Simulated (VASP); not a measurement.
# RbLuS2 (P1) in VASP: notebook

Runs on RbLuS2. Level: PBEsol. Tasks: single point.

Program: VASP 6.6.1. These are calculated values, not measurements. Logs are shortened: lines on timing, memory, paths and dates and some standing lists are left out, and cuts for length are marked.

**1. The cell of the first run**

The typed cell holds 4 atoms: a = 7.954 Å, b = 7.954 Å, c = 7.954 Å, α = 29.06°, β = 29.06°, γ = 29.06°.

**2. Single point, PBEsol**

INCAR

```
SYSTEM = RbLuS2
PREC = Accurate
ENCUT = 520
EDIFF = 1E-6
ISMEAR = -1
SIGMA = 0.08
LREAL = .False.
LASPH = .True.
NELM = 60
ALGO = Normal
ISIF = 2
LWAVE = .False.
LCHARG = .False.
GGA = PS
NBANDS = 31
```

KPOINTS

```
Automatic mesh
0
Gamma
  6 6 6
  0 0 0
```

POSCAR

```
RbLuS2
1.0
    1.9955000000      1.1521024622      7.6126666667
   -1.9955000000      1.1521024622      7.6126666667
    0.0000000000     -2.3042049243      7.6126666667
Rb Lu S
1 1 2
Direct
   -0.0041678796      0.0217649694     -0.0107873867
    0.5015665269      0.4940596364      0.5004569438
    0.2255925056      0.2185541694      0.2369552604
    0.7769694930      0.7558429583      0.7893082686
```

Potentials or basis: VASP PAW PBE potentials, release 64 (Rb_sv, Lu, S).

Run with:

```sh
> cat potpaw_PBE.64/Rb_sv/POTCAR potpaw_PBE.64/Lu/POTCAR potpaw_PBE.64/S/POTCAR > POTCAR
> mpirun -np 1 vasp_std > vasp.out
```

OUTCAR:

```text
SYSTEM = RbLuS2
   PREC = Accurate
   ENCUT = 520
   EDIFF = 1E-6
   ISMEAR = -1
   LREAL = .False.
   LASPH = .True.
   NELM = 60
   ISIF = 2
   GGA = PS

 ion  position               nearest neighbor table
   1  0.996  0.022  0.989-   4 3.24   3 3.33   4 3.35   3 3.37   4 3.40   3 3.45   2 4.35   2 4.36
                             2 4.42   2 4.48   2 4.54   2 4.55
   2  0.502  0.494  0.500-   4 2.62   4 2.66   3 2.69   3 2.69   4 2.70   3 2.72   1 4.35   1 4.36
                             1 4.42   1 4.48   1 4.54   1 4.55
   3  0.226  0.219  0.237-   2 2.69   2 2.69   2 2.72   1 3.33   1 3.37   1 3.45
   4  0.777  0.756  0.789-   2 2.62   2 2.66   2 2.70   1 3.24   1 3.35   1 3.40

  LATTYP: Found a trigonal (rhomboedric) cell.
 ALAT       =     7.9537446597
 COS(alpha) =     0.8741103081

  Lattice vectors:

 A1 = (   1.9955000000,   1.1521024622,   7.6126666667)
 A2 = (  -1.9955000000,   1.1521024622,   7.6126666667)
 A3 = (   0.0000000000,  -2.3042049243,   7.6126666667)

Analysis of symmetry for initial positions (statically):
=====================================================================
 Subroutine PRICEL returns:
 Original cell was already a primitive cell.

 Routine SETGRP: Setting up the symmetry group for a
 trigonal (rhombohedral) supercell.

 Subroutine GETGRP returns: Found  1 space group operations
 (whereof  1 operations were pure point group operations)
 out of a pool of 12 trial point group operations.

The static configuration has the point symmetry C_1 .

Analysis of symmetry for dynamics (positions and initial velocities):
=====================================================================
 Subroutine PRICEL returns:
 Original cell was already a primitive cell.

 Routine SETGRP: Setting up the symmetry group for a
 trigonal (rhombohedral) supercell.

 Subroutine GETGRP returns: Found  1 space group operations
 (whereof  1 operations were pure point group operations)
 out of a pool of 12 trial point group operations.

The dynamic configuration has the point symmetry C_1 .

 Subroutine INISYM returns: Found  1 space group operations
 (whereof  1 operations are pure point group operations),
 and found     1 'primitive' translations

----------------------------------------------------------------------------------------

                                     Primitive cell

  volume of cell :     105.0101

  direct lattice vectors                    reciprocal lattice vectors
     1.995500000  1.152102462  7.612666667     0.250563768  0.144663059  0.043786671
    -1.995500000  1.152102462  7.612666667    -0.250563768  0.144663059  0.043786671
     0.000000000 -2.304204924  7.612666667     0.000000000 -0.289326118  0.043786671

  length of vectors
     7.953744660  7.953744660  7.953744660     0.292620702  0.292620702  0.292620702

  position of ions in fractional coordinates (direct lattice)
     0.995832120  0.021764969  0.989212613
     0.501566527  0.494059636  0.500456944
     0.225592506  0.218554169  0.236955260
     0.776969493  0.755842958  0.789308269

  ion indices of the primitive-cell ions
   primitive index   ion index
                 1           1
                 2           2
                 3           3
                 4           4

----------------------------------------------------------------------------------------

 KPOINTS: Automatic mesh

Automatic generation of k-mesh.
 Grid dimensions read from file:
 generate k-points for:    6    6    6

 Generating k-lattice:

  Cartesian coordinates                     Fractional coordinates (reciprocal lattice)
     0.041760628  0.024110510  0.007297779     0.166666667 -0.000000000  0.000000000
    -0.041760628  0.024110510  0.007297779    -0.000000000  0.166666667  0.000000000
     0.000000000 -0.048221020  0.007297779    -0.000000000 -0.000000000  0.166666667

  Length of vectors
     0.048770117  0.048770117  0.048770117

  Shift w.r.t. Gamma in fractional coordinates (k-lattice)
     0.000000000  0.000000000  0.000000000

 Subroutine IBZKPT returns following result:
 ===========================================

 Found    112 irreducible k-points:

 Following reciprocal coordinates:
            Coordinates               Weight
  0.000000  0.000000  0.000000      1.000000
  0.166667  0.000000  0.000000      2.000000
  0.000000  0.166667  0.000000      2.000000
  0.000000  0.000000  0.166667      2.000000
  0.333333  0.000000  0.000000      2.000000
  0.000000  0.333333  0.000000      2.000000
[... 16 lines left out ...]
 -0.166667  0.500000  0.000000      2.000000
  0.166667  0.000000  0.500000      2.000000
 [... further k-points ...]
   k-points           NKPTS =    112   k-points in BZ     NKDIM =    112   number of bands    NBANDS=     31
   number of dos      NEDOS =    301   number of ions     NIONS =      4
   total plane-waves  NPLWV = 216000
   dimension x,y,z NGX =    60 NGY =   60 NGZ =   60
   dimension x,y,z NGXF=   120 NGYF=  120 NGZF=  120
   ions per type =               1   1   2
   NGX,Y,Z   is equivalent  to a cutoff of  12.54, 12.54, 12.54 a.u.
   NGXF,Y,Z  is equivalent  to a cutoff of  25.08, 25.08, 25.08 a.u.
 SYSTEM =  RbLuS2
   PREC   = accura    normal or accurate (medium, high low for compatibility)
   ISTART =      0    job   : 0-new  1-cont  2-samecut
   ICHARG =      2    charge: 1-file 2-atom 10-const
   ISPIN  =      1    spin polarized calculation?
   LNONCOLLINEAR =      F non collinear calculations
   LSORBIT =      F    spin-orbit coupling
   LASPH  =      T    aspherical Exc in radial PAW
   ENCUT  =  520.0 eV  38.22 Ry    6.18 a.u.  14.79 14.79 14.79*2*pi/ulx,y,z
   NELM   =     60;   NELMIN=  2; NELMDL= -5     # of ELM steps
   EDIFF  = 0.1E-05   stopping-criterion for ELM
   LREAL  =      F    real-space projection
   EDIFFG = 0.1E-04   stopping-criterion for IOM
   NSW    =      0    number of steps for IOM
   IBRION =     -1    ionic relax: 0-MD 1-quasi-New 2-CG
   NFREE  =      0    steps in history (QN), initial steepest desc. (CG)
   ISIF   =      2    stress and relaxation
   ISYM   =      2    0-nonsym 1-usesym 2-fastsym
   POTIM  = 0.5000    time-step for ionic-motion
   TEBEG  =    0.0;   TEEND  =   0.0 temperature during run
   PSTRESS=    0.0 pullay stress
   NELECT =      46.0000    total number of electrons
   NUPDOWN=      -1.0000    fix difference up-down
   EMIN   =  10.00;   EMAX   =-10.00  energy-range for DOS
   EFERMI =   0.00;   METHOD = LEGACY
   ISMEAR =    -1;   SIGMA  =   0.08  broadening in eV -4-tet -1-fermi 0-gaus
   EFERMI_NEDOS =   21; number of points for ismear=-14 and -15
   IALGO  =     38    algorithm
   IMIX   =      4    mixing-type and parameters
     AMIX     =   0.40;   BMIX     =  1.00
     AMIX_MAG =   1.60;   BMIX_MAG =  1.00
  volume/ion in A,a.u.               =      26.25       177.16
  Fermi-wavevector in a.u.,A,eV,Ry     =   1.243323  2.349539 21.032579  1.545851
  Thomas-Fermi vector in A             =   2.377638
   LORBIT       =      0    0 simple, 1 ext, 2 COOP (PROOUT), +10 PAW based schemes
   GGA     = PS    functional components
   LHFCALC =     F    Hartree Fock is set to
   AEXX    =    0.0000 exact exchange contribution
   IVDW    =     0    specifies the selected vdW correction
   LEPSILON=     F    determine dielectric tensor
   LRPA    =     F    only Hartree local field effects (RPA)
 non-spin polarized calculation
  energy-cutoff  :      520.00
  volume of cell :      105.01
 maximum number of plane-waves:      2851
   NGX = 29   NGY = 29   NGZ = 29

 number of electron      45.9999996 magnetization

 Free energy of the ion-electron system (eV)
  ---------------------------------------------------
  ext. energy  EPLUGINS =         0.00000000
  ---------------------------------------------------
  free energy    TOTEN  =       -22.03662312 eV

  energy without entropy =      -22.03662296  energy(sigma->0) =      -22.03662304

 E-fermi :   2.9033     XC(G=0):  -9.3807

 val. band max:        1.7718155992   @ k =   0.0000   0.0000   0.0000
 cond. band min:       3.9816362692   @ k =   0.5000   0.5000   0.0000
 fundamental gap:      2.2098206700
 Fermi energy:         2.9032812962

 k-point     1 :       0.0000    0.0000    0.0000
  band No.  band energies     occupation
      1     -53.1314      2.00000
      2     -24.4473      2.00000
      3     -23.8937      2.00000
      4     -23.7662      2.00000
      5     -23.7641      2.00000
      6     -10.1090      2.00000
[... 23 lines left out ...]
     30       7.6395      0.00000
     31       8.2793      0.00000

 k-point     2 :       0.1667    0.0000    0.0000
  band No.  band energies     occupation
      1     -53.1307      2.00000
      2     -24.4326      2.00000
      3     -23.8872      2.00000
      4     -23.7968      2.00000
      5     -23.7731      2.00000
      6      -9.9414      2.00000
[... 23 lines left out ...]
     30       7.9059      0.00000
     31       8.9577      0.00000

 k-point     3 :       0.0000    0.1667    0.0000
  band No.  band energies     occupation
      1     -53.1307      2.00000
      2     -24.4326      2.00000
      3     -23.8873      2.00000
      4     -23.7981      2.00000
      5     -23.7713      2.00000
      6      -9.9460      2.00000
[... 23 lines left out ...]
     30       7.9118      0.00000
     31       8.8909      0.00000

 k-point     4 :       0.0000    0.0000    0.1667
  band No.  band energies     occupation
      1     -53.1307      2.00000
      2     -24.4326      2.00000
      3     -23.8871      2.00000
      4     -23.7981      2.00000
      5     -23.7719      2.00000
      6      -9.9408      2.00000
[... 635 lines left out ...]
     30       8.5394      0.00000
     31       9.0195      0.00000

 k-point    23 :      -0.1667    0.5000    0.0000
  band No.  band energies     occupation
      1     -53.1286      2.00000
      2     -24.3879      2.00000
      3     -23.8783      2.00000
      4     -23.8658      2.00000
      5     -23.8092      2.00000
      6      -9.5509      2.00000
[... 23 lines left out ...]
     30       8.5256      0.00000
     31       9.0157      0.00000

 k-point    24 :       0.1667    0.0000    0.5000
  band No.  band energies     occupation
      1     -53.1286      2.00000
      2     -24.3880      2.00000
      3     -23.8779      2.00000
      4     -23.8668      2.00000
      5     -23.8095      2.00000
      6      -9.5359      2.00000
[... 23 lines left out ...]
     30       8.4599      0.00000
     31       9.0121      0.00000

 [... further k-points ...]
[... 5 lines left out ...]
  --------------------------------------------------------------------------------------
  -------------------------------------------------------------------------------------
  Total       -0.4041082     -0.2390326     -0.0488055      0.0623694     -0.1466934      0.1154595
  in kB       -6.1656291     -3.6470091     -0.7446443      0.9515928     -2.2381561      1.7616077
  external PRESSURE =      -3.5190942 kB  Pullay stress =       0.0000000 kB

 VOLUME and BASIS-vectors are now :
 -----------------------------------------------------------------------------
  energy-cutoff  :      520.00
  volume of cell :      105.01
      direct lattice vectors                 reciprocal lattice vectors
     1.995500000  1.152102462  7.612666667     0.250563768  0.144663059  0.043786671
    -1.995500000  1.152102462  7.612666667    -0.250563768  0.144663059  0.043786671
     0.000000000 -2.304204924  7.612666667     0.000000000 -0.289326118  0.043786671

 POSITION                                       TOTAL-FORCE (eV/Angst)
 -----------------------------------------------------------------------------------
      1.94375     -1.10697     15.27717         0.084282     -0.085821     -0.202104
      0.01498     -0.00609     11.38918         0.062807     -0.201049      0.574231
      0.01404     -0.03429      5.18500         0.021308      0.061685      0.377395
      0.04216     -0.05277     17.67753        -0.168396      0.225185     -0.749523
 -----------------------------------------------------------------------------------
    total drift:                               -0.000010      0.000053     -0.000285

  FREE ENERGIE OF THE ION-ELECTRON SYSTEM (eV)
  ---------------------------------------------------
  free  energy   TOTEN  =       -22.0366231153 eV

  energy  without entropy=      -22.0366229637  energy(sigma->0) =      -22.03662304
```

Wall time 27 min (1 thread of Oxide Virtual Turin-like, shared host); peak memory 0.68 GiB.

What came out:

* Free energy: -22.0366 eV
* Pressure: -0.4 GPa
* Largest force: 0.801 eV/Å
* Band gap on the k mesh: 2.21 eV (least direct gap 2.86 eV)

Forces in eV/Å, atoms in the order of the input:
```
Rb   0.084 -0.086 -0.202
Lu   0.063 -0.201  0.574
S    0.021  0.062  0.377
S   -0.168  0.225 -0.750
```

Levels at points of the mesh, in eV from the valence-band top:
| k point | band 19 | band 20 | band 21 | band 22 | band 23 | band 24 | band 25 | band 26 | band 27 | band 28 |
| --- | --- | --- | --- | --- | --- | --- | --- | --- | --- | --- |
| (0.00, 0.00, 0.00) | -2.00 | -1.97 | -0.27 | -0.01 | 0.00 | 2.86 | 3.59 | 3.61 | 3.64 | 5.41 |
| (0.50, 0.00, 0.00) | -2.48 | -1.61 | -1.39 | -1.17 | -0.98 | 2.73 | 4.02 | 4.90 | 5.52 | 5.82 |
| (0.00, 0.50, 0.00) | -2.51 | -1.64 | -1.40 | -1.14 | -0.98 | 2.76 | 4.01 | 4.94 | 5.54 | 5.85 |
| (0.00, 0.00, 0.50) | -2.47 | -1.58 | -1.38 | -1.18 | -1.00 | 2.73 | 4.04 | 4.88 | 5.53 | 5.81 |
| (0.50, 0.50, 0.00) | -2.25 | -1.66 | -1.63 | -0.92 | -0.79 | 2.21 | 4.31 | 5.41 | 5.46 | 5.54 |
| (0.50, 0.00, 0.50) | -2.27 | -1.71 | -1.67 | -0.90 | -0.74 | 2.23 | 4.33 | 5.43 | 5.47 | 5.56 |
| (0.00, 0.50, 0.50) | -2.25 | -1.68 | -1.63 | -0.91 | -0.78 | 2.22 | 4.31 | 5.43 | 5.48 | 5.51 |
| (0.50, 0.50, 0.50) | -1.97 | -1.95 | -1.08 | -0.08 | -0.07 | 3.61 | 3.66 | 3.67 | 3.70 | 5.23 |

Caveat: the PAW data sets were made with another functional, which shifts forces and pressure a little; spin-orbit coupling is left out, which moves the levels of the heavy elements. As with any semilocal functional, this PBEsol gap is likely too small.

**3. Single point, PBEsol**

INCAR

```
PREC = Accurate
ENCUT = 520
EDIFF = 1E-7
ISMEAR = -1
SIGMA = 0.08
LREAL = False
LASPH = True
NELM = 100
ALGO = Normal
ISIF = 2
LWAVE = False
LCHARG = False
GGA = PS
NBANDS = 31
```

KPOINTS

```
regular mesh
0
Gamma
  6 6 6
```

POSCAR

```
RbLuS2
1.0
    1.9955000000      1.1521024622      7.6126666667
   -1.9955000000      1.1521024622      7.6126666667
    0.0000000000     -2.3042049243      7.6126666667
Rb Lu S
1 1 2
Direct
   -0.0083296896      0.0414743695     -0.0208093178
    0.5033898442      0.4876789948      0.5028180599
    0.2245269493      0.2091588711      0.2431804114
    0.7791794498      0.7475167086      0.7969149722
```

Potentials or basis: VASP PAW PBE potentials, release 64 (Rb_sv, Lu, S).

Run with:

```sh
> cat potpaw_PBE.64/Rb_sv/POTCAR potpaw_PBE.64/Lu/POTCAR potpaw_PBE.64/S/POTCAR > POTCAR
> mpirun -np 1 vasp_std > vasp.out
```

OUTCAR:

```text
PREC = Accurate
   ENCUT = 520
   EDIFF = 1E-7
   ISMEAR = -1
   LREAL = False
   LASPH = True
   NELM = 100
   ISIF = 2
   GGA = PS

 ion  position               nearest neighbor table
   1  0.992  0.041  0.979-   4 3.15   3 3.35   4 3.35   3 3.42   4 3.43   3 3.57   2 4.28   2 4.30
                             2 4.42   2 4.49   2 4.60   2 4.62
   2  0.503  0.488  0.503-   4 2.59   4 2.65   3 2.67   3 2.67   4 2.69   3 2.73   1 4.28   1 4.30
                             1 4.42   1 4.49   1 4.60   1 4.62
   3  0.225  0.209  0.243-   2 2.67   2 2.67   2 2.73   1 3.35   1 3.42   1 3.57
   4  0.779  0.748  0.797-   2 2.59   2 2.65   2 2.69   1 3.15   1 3.35   1 3.43

  LATTYP: Found a trigonal (rhomboedric) cell.
 ALAT       =     7.9537446597
 COS(alpha) =     0.8741103081

  Lattice vectors:

 A1 = (   1.9955000000,   1.1521024622,   7.6126666667)
 A2 = (  -1.9955000000,   1.1521024622,   7.6126666667)
 A3 = (   0.0000000000,  -2.3042049243,   7.6126666667)

Analysis of symmetry for initial positions (statically):
[... 170 lines left out ...]
  ext. energy  EPLUGINS =         0.00000000
  ---------------------------------------------------
  free energy    TOTEN  =       -21.96958390 eV

  energy without entropy =      -21.96958376  energy(sigma->0) =      -21.96958383

 E-fermi :   2.9392     XC(G=0):  -9.3695

 val. band max:        1.7983503257   @ k =   0.0000   0.0000   0.0000
 cond. band min:       4.0247849436   @ k =   0.5000   0.5000   0.0000
 fundamental gap:      2.2264346179
 Fermi energy:         2.9392436412

 k-point     1 :       0.0000    0.0000    0.0000
  band No.  band energies     occupation
      1     -53.0756      2.00000
      2     -24.4928      2.00000
      3     -23.8475      2.00000
      4     -23.7171      2.00000
      5     -23.7139      2.00000
      6     -10.1655      2.00000
[... 805 lines left out ...]
     30       8.4599      0.00000
     31       9.0813      0.00000

 [... further k-points ...]
[... 5 lines left out ...]
  --------------------------------------------------------------------------------------
  -------------------------------------------------------------------------------------
  Total       -0.0719026      0.1049225      0.3578649      0.0535905     -0.1138367      0.0107967
  in kB       -1.0970441      1.6008417      5.4600765      0.8176497     -1.7368490      0.1647287
  external PRESSURE =       1.9879581 kB  Pullay stress =       0.0000000 kB

 VOLUME and BASIS-vectors are now :
 -----------------------------------------------------------------------------
  energy-cutoff  :      520.00
  volume of cell :      105.01
      direct lattice vectors                 reciprocal lattice vectors
     1.995500000  1.152102462  7.612666667     0.250563768  0.144663059  0.043786671
    -1.995500000  1.152102462  7.612666667    -0.250563768  0.144663059  0.043786671
     0.000000000 -2.304204924  7.612666667     0.000000000 -0.289326118  0.043786671

 POSITION                                       TOTAL-FORCE (eV/Angst)
 -----------------------------------------------------------------------------------
      1.89612     -1.06597     15.31924         0.161046     -0.148194     -0.355813
      0.03135     -0.01678     11.37246         0.074274     -0.297049      0.769970
      0.03067     -0.06069      5.15276         0.021219      0.112191      0.519358
      0.06318     -0.07735     17.68888        -0.256539      0.333052     -0.933515
 -----------------------------------------------------------------------------------
    total drift:                                0.000033     -0.000052     -0.000827

  FREE ENERGIE OF THE ION-ELECTRON SYSTEM (eV)
  ---------------------------------------------------
  free  energy   TOTEN  =       -21.9695839038 eV

  energy  without entropy=      -21.9695837569  energy(sigma->0) =      -21.96958383
```

stdout:

```text
POSCAR found type information on POSCAR RbLuS
 POSCAR found :  3 types and       4 ions
 scaLAPACK will be used
 -----------------------------------------------------------------------------
|                                                                             |
|                                                                             |
|     You enforced a specific xc type in the INCAR file but a different       |
|     I HOPE YOU KNOW WHAT YOU ARE DOING!                                     |
|                                                                             |
 -----------------------------------------------------------------------------

 LDA part: xc-table for (Slater+PW92), standard interpolation
 POSCAR, INCAR and KPOINTS ok, starting setup
 FFT: planning ... GRIDC
 FFT: planning ... GRID_SOFT
 FFT: planning ... GRID
 WAVECAR not read
 entering main loop
```

Run time: 25 min. Hardware: 1 thread of Oxide Virtual Turin-like, shared host; peak memory 0.73 GiB.

Results:

* Free energy: -21.9696 eV
* Pressure: 0.2 GPa
* Largest force: 1.024 eV/Å
* Band gap on the k mesh: 2.23 eV (least direct gap 2.79 eV)

Forces in eV/Å, atoms in the order of the input:
```
Rb   0.161 -0.148 -0.356
Lu   0.074 -0.297  0.770
S    0.021  0.112  0.519
S   -0.257  0.333 -0.934
```

Caveat: the PAW data sets were made with another functional, which shifts forces and pressure a little; spin-orbit coupling is left out, which moves the levels of the heavy elements. A k mesh can miss the band edges.
